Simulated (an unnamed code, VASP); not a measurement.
# Na2Te in two plane-wave programs, part 2 of 2

Aim: how closely do two programs agree when they are given the same cell, functional and k mesh? The cell is taken from a series of runs on this material, whose earlier steps may have relaxed, scaled, displaced or heated it; both programs get it as it stands.

VASP 6.6.1 and the unnamed code.

So far: The structure; VASP: relaxation of cell and atoms, LDA.

## 3. The unnamed code: relaxation of cell and atoms, LDA

Level of this step: the unnamed code beside VASP: Kohn-Sham DFT, plane waves, LDA (unnamed code).

The unnamed code runs on its default PAW (the set named soft_2) files.

The same cell, functional (in two slightly different forms), mesh and smearing now go to the unnamed code, which takes its cutoff from its data sets.

The input, input.yaml:

```yaml
crystal:
  lattice:
    - [0.0, 3.657, 3.657]
    - [3.657, 0.0, 3.657]
    - [3.657, 3.657, 0.0]
  atoms:
    - { symbol: Na, position: [0.25, 0.25, 0.25] }
    - { symbol: Na, position: [0.75, 0.75, 0.75] }
    - { symbol: Te, position: [0.0, 0.0, 0.0] }
kpoints:
  mp_grid: { grid: [6, 6, 6] }
hamiltonian:
  xc: lda
scf:
  occupations: { method: gaussian, width: 0.02 }
output:
  forces: true
  stress: true
  eigenvalues: true
relax:
  adjacent_minimum: "off"
  f_tol: 0.005
  max_steps: 60
  cell: { stress_tol: 0.03 }
```

Started as:

```
$ dft run input.yaml --threads 4 --pin off --max-ram 8192MiB --backend cpu --events-out ev --progress --plain --runs-dir out
```

Numbers of over 12 decimals in the logs are rounded to 6 here.

The program printed:

```text
Engine: dft, aarch64-unknown-linux-gnu
Pseudopotentials: kind: paw
Pseudopotential: Na, paw, valence charge 9, recommended cutoff 420 eV (normal), Na.paw
Pseudopotential: Te, paw, valence charge 16, recommended cutoff 420 eV (normal), Te.paw
Functional definition: SPW92
  exchange = slater_x
  correlation = pw_c
Crystal: 3 atoms, lattice volume = 97.815 Å³
Basis set: ecut = 420 eV, 1917 PW (Γ)
Bands: 21, of which v1, the nominal top of the filled ones, is band 17 counted from 1 (16 counted from 0)
Symmetry: 48 space group operations
Space group: Fm-3m (ITA 225), of the structure as read, at distance tolerance 4.6e-5 Å
k-points: 16 of 216
Non-local potential: Na, projectors of the file, l = 0: 3, l = 1: 2, l = 2: 1
Non-local potential: Te, projectors of the file, l = 0: 2, l = 1: 2, l = 2: 2, l = 3: 2
PAW form: soft (Blöchl's): semilocal exchange-correlation on the pseudo side does not see the compensation charge
PAW frozen core: Na, regenerated for the run's functional, and the local potential with it (the file was generated under x = pbe(κ = 0.804, μ = 0.219515), c = pbe(β = 0.066725))
PAW frozen core: Te, regenerated for the run's functional, and the local potential with it (the file was generated under x = pbe(κ = 0.804, μ = 0.219515), c = pbe(β = 0.066725))
PAW one-centre angular grid: Na, 110 points (default); XC on 64 Gauss nodes
PAW one-centre angular grid: Te, 590 points (default); XC on 64 Gauss nodes
Initial density: superposition of atomic densities (neutral atoms: chi_scale 0, normalization atom), corrected by the library's trained network
Initial wavefunctions: pseudopotential atomic-orbital guess
Functional: x = slater, c = lda
SCF iter   1: F=—  HF=-9763.165698 eV  |F-HF|=—  |Δ(HF+E_count)|=         —  Δρ=5.54e-3  dr2=1.40e-2  ethr=1.77e-3  ⟨swp⟩=6.2  Hψ=1594  notcnv=0
preconditioner: auto → none  [insulator: Δε(μ)=1.822 eV  Ē_g=7.979 eV  σ=0.020 eV  W_gap=1.00  n_scr=14 (ndim 8)  ℏωp=10.6 eV  f_vac=0.164  D(μ)=0.00/eV (n_scr^D=0)  ε∞_Penn≈2.8]
SCF iter   2: F=—  HF=-9763.155724 eV  |F-HF|=—  |Δ(HF+E_count)|=   9.97e-3  Δρ=1.58e-3  dr2=1.23e-3  ethr=4.12e-5  ⟨swp⟩=2.0  Hψ=800  notcnv=0
SCF iter   3: F=—  HF=-9763.155493 eV  |F-HF|=—  |Δ(HF+E_count)|=   2.31e-4  Δρ=4.39e-4  dr2=1.12e-4  ethr=3.62e-6  ⟨swp⟩=2.0  Hψ=545  notcnv=0
SCF iter   4: F=—  HF=-9763.155485 eV  |F-HF|=—  |Δ(HF+E_count)|=   7.75e-6  Δρ=5.54e-5  dr2=7.06e-6  ethr=3.30e-7  ⟨swp⟩=2.0  Hψ=387  notcnv=0
SCF iter   5: F=—  HF=-9763.155476 eV  |F-HF|=—  |Δ(HF+E_count)|=   9.34e-6  Δρ=6.97e-6  dr2=3.18e-8  ethr=2.08e-8  ⟨swp⟩=2.0  Hψ=576  notcnv=0
SCF iter   6: F=-9763.155476 eV  HF=-9763.155476 eV  |F-HF|=1.05e-9  |Δ(HF+E_count)|=  1.22e-10  Δρ=1.82e-6  dr2=1.52e-9  ethr=9.35e-11  ⟨swp⟩=2.2  Hψ=1168  notcnv=0
SCF 1 converged in 6 iterations: F = -9763.155476 eV  dr2 = 1.52e-9
  greatest PAW one-centre occupation: 0.999 electrons in one spin orbital (limit 2), on the Na atom at site 1 (counted from 0), in its partial waves of l = 0
relax step   1: F+E_penalty+E_count = -9763.15547557 eV  Δ(F+E_penalty+E_count) = +0.000e0 eV  max|allowed force component| = 6.168e-18 eV/Å  Δτ_max = 0.0000 Å  P = -1.605 GPa  Ω = 97.815 Å³  (6 SCF iters, dr2 threshold 1.00e-7 eV, accepted)
[...]
relax step   2: F+E_penalty+E_count = -9763.18935174 eV  Δ(F+E_penalty+E_count) = -3.388e-2 eV  max|allowed force component| = 3.392e-17 eV/Å  Δτ_max = 0.0000 Å  P = -0.801 GPa  Ω = 93.410 Å³  energy of the carried Pulay correction = +3.224e-4 eV  (4 SCF iters, dr2 threshold 3.00e-7 eV, accepted)
[...]
relax step   3: F+E_penalty+E_count = -9763.19840678 eV  Δ(F+E_penalty+E_count) = -9.055e-3 eV  max|allowed force component| = 3.662e-17 eV/Å  Δτ_max = 0.0000 Å  P = +0.138 GPa  Ω = 89.403 Å³  energy of the carried Pulay correction = +6.289e-4 eV  (4 SCF iters, dr2 threshold 3.00e-7 eV, accepted)
[...]
relax step   4: F+E_penalty+E_count = -9763.19859095 eV  Δ(F+E_penalty+E_count) = -1.842e-4 eV  max|allowed force component| = 2.930e-17 eV/Å  Δτ_max = 0.0000 Å  P = -0.009 GPa  Ω = 89.971 Å³  energy of the carried Pulay correction = +5.846e-4 eV  (4 SCF iters, dr2 threshold 4.79e-8 eV, accepted)
[...]
relax step   5: F+E_penalty+E_count = -9763.19801968 eV  Δ(F+E_penalty+E_count) = +5.713e-4 eV  max|allowed force component| = 4.626e-17 eV/Å  Δτ_max = 0.0000 Å  P = -0.009 GPa  Ω = 89.971 Å³  stress off target by 9.38e-3 GPa  SCF on the basis re-selected at this cell (its energy is not comparable with the rows above)  (5 SCF iters)
basis re-selected at this cell: Δ(F+E_penalty+E_count) = +5.713e-4 eV, ΔP = -0.000 GPa vs the last step (what re-selecting the basis moved, of the pressure what is left beyond the Pulay correction that the steps carried, after the strain that the cell walked since its last selection, with what the two solves' SCF thresholds leave and, on support functions, any second-order correction that the steps lacked; it is no m [...]
SCF converged after 5 iterations
Free energy (F): -9763.198020 eV
Harris-Foulkes:  -9763.198020 eV  (|F-HF|=1.82e-12)
Internal energy: -9763.198020 eV  (E = F + TS)
E sigma→0 (E₀):  -9763.198020 eV
Fermi energy:    4.113898 eV
--- Per-component energies (eV) ---
  E_band       = -740.036415
  E_kinetic    = 424.644290
  E_local      = -4237.723345  (includes V_loc(G=0)·N_el)
  E_nonlocal   = -70.677349
  E_hartree    = 1906.702395
  E_xc         = -200.900728
  E_vxc        = -205.177501  (∫ρ·V_xc dr)
  E_paw        = -5000.105415  (= ΣΔE_a)
  E_vpaw       = -464.507201  (= ΣTr[D̂ρ^β])
  E_aug_tail   = -0.000155  (compensation charges beyond the density's cutoff)
  E_ewald      = -2586.098154
  E_core_change = 0.960441  (= ΣΔE_core)
  E_smearing   = -0.000000  (= −TS)
  E_closure    = -0.000000  (closes the sum)
  Σ components = -9763.198020   (vs F -9763.198020, Δ=0.00e0)
--- Forces (eV/Å), atoms counted from 1 ---
  atom   1  Na     0.00000000     0.00000000     0.00000000
  atom   2  Na    -0.00000000    -0.00000000    -0.00000000
  atom   3  Te    -0.00000000    -0.00000000     0.00000000
  max |Σ_I F_I| component: 6.94e-18 eV/Å
--- Stress (GPa, compression-positive) ---
       -0.009381       0.000000      -0.000000
        0.000000      -0.009381      -0.000000
       -0.000000       0.000000      -0.009381
  P = ⅓ Tr σ = -0.0094 GPa (-0.094 kbar)
--- Band table (eV; the first three rows and the last of 16) ---
  k-point 0: bands = [... 13 lower, -6.3150, 3.0862, 3.0862, 3.0862, 5.1414, 8.8756, 8.8756, 8.8756]
  k-point 1: bands = [... 13 lower, -6.2499, 2.3408, 3.0289, 3.0289, 5.9350, 8.7019, 9.0408, 9.0408]
  k-point 2: bands = [... 13 lower, -6.1125, 1.4327, 2.9231, 2.9231, 6.5520, 8.7750, 8.7750, 8.9850]
  k-point 15: bands = [... 13 lower, -5.9492, 1.4740, 2.0478, 2.3079, 6.7335, 8.0551, 9.5093, 9.9218]
--- Relaxed structure (4 steps of the walk, 4 accepted, 1 SCFs on fresh bases) ---
  F+E_penalty+E_count = -9763.19801968 eV   max|allowed force component| = 4.626e-17 eV/Å   (the final SCF, on the basis selected at the relaxed cell)
  cell:  # Å, volume = 89.9714 Å³
    - [0, 3.556516, 3.556516]
    - [3.556516, 0, 3.556516]
    - [3.556516, 3.556516, 0]
  atoms:
    - { symbol: Na, position: [0.25, 0.25, 0.25] }
    - { symbol: Na, position: [0.75, 0.75, 0.75] }
    - { symbol: Te, position: [0, 0, 0] }
```

The job ended after 3.1 s (4 threads of Arm Neoverse V1, shared host; peak memory 0.37 GiB).

In the SCF lines HF is the Harris–Foulkes energy and dr2 the Hartree energy of the density residual, in eV; the loop may stop once dr2 is under the threshold and the program's other checks hold. Hψ counts applications of the Hamiltonian.

## 4. Side by side

Known differences besides the potentials themselves: the two LDA forms differ slightly; the data sets hold 34 valence electrons in the unnamed code (on its default PAW (the set named soft_2) files) and 20 in VASP; the cutoff is 420 eV in the unnamed code and 600 eV in VASP; VASP's log shows a relativistic correction to its local exchange, the unnamed code's none; the unnamed code adds a Pulay correction to the stress that steers its cell, VASP none. Total energies have different zeros and are not compared.

The two programs side by side:

| quantity | unnamed code | VASP | difference |
| --- | --- | --- | --- |
| volume (Å³) | 89.97 | 90.18 | -0.23 % |
| edge a after relaxation, in the typed setting (Å) | 5.030 | 5.034 | -0.08 % |

## 5. Summary of results

```
difference in volume (relaxation of cell and atoms, LDA) : -0.23 %
```

In words: The difference in volume is -0.23 % (relaxation of cell and atoms, LDA), within the 1.2 % picked in this series as the mark of a large difference, as far as the stopping tolerances let one tell. The data sets hold unlike numbers of valence electrons (34 in the unnamed code and 20 in VASP), so part of the differences may come from the potentials. Such differences can come from data sets, numerical settings and the points named under the comparisons, not from the functional's error against experiment.

[Lines on the potential files, build, host, timing and source positions are cut from VASP's logs without a mark.]

[Logs are printed without paths, hosts, clocks, repeated set-up lines and the standing remarks that a program may print on its own settings, such as how far it seeks lower states.]

[Hosts, paths, dates, database ids (printed as entryN), source tags and the programs' standing remarks are cut or masked in the printed files.]

[VASP runs that did not converge can be left out without a line of their own.]
